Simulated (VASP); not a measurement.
**Ga3Sn under changes of volume**

One of the cells (21.357 Å³/atom); the others are scaled copies at fixed shape and fractional positions:

```xyz
4
Lattice="4.4042 0.0000 0.0000 0.0000 4.4042 0.0000 0.0000 0.0000 4.4042" Properties=species:S:1:pos:R:3 pbc="T T T"
Sn    0.0000    0.0000    0.0000
Ga    2.2021    2.2021    0.0000
Ga    2.2021    0.0000    2.2021
Ga    0.0000    2.2021    2.2021
```

The cell comes from a database or a generator and needn't be the stable form of this composition.

| Quantity | Value |
| --- | --- |
| Program | VASP 6.6.1 |
| Functional | PBE |
| Potentials or basis | VASP PAW PBE potentials, release 64 (Sn_d, Ga_d) |
| Cutoff | 520 eV |
| k mesh | 6 × 6 × 6 |
| Occupations | fermi-dirac, width 0.05 eV |
| Spin | no spin polarisation |

```csv
volume (Å³/atom),energy over the lowest point (meV/atom),pressure (GPa)
19.682,?,?
20.101,14.79,3.5
20.520,7.31,2.3
21.357,0.33,0.4
21.776,0.00,-0.3
22.195,1.50,-1.0
```

What does the run at 19.682 Å³/atom give?

Energy over the lowest point 25.56 meV/atom; pressure 4.9 GPa.

Worked out: A Birch-Murnaghan fit of order 3 (a polynomial in V^(-2/3)) to the other rows has its minimum at 21.63 Å³/atom with B0 = V·E''(V) = 36 GPa and B' = 7.0. It gives 25.46 meV/atom at 19.682 Å³/atom, against the run's 25.56, and -dE/dV = 4.8 GPa, against 4.9.

Energies are extrapolated to zero smearing.

Time and hardware: 6 timed runs behind this (PBE equation of state; inputs of 4 atoms) took 21 to 41 s of wall time each (median 25 s), on one MPI rank of Intel Xeon 6975P-C (Granite Rapids). Launch command: `mpirun -np 1 vasp_std > vasp.out`. The hosts were shared, so the times are rough.
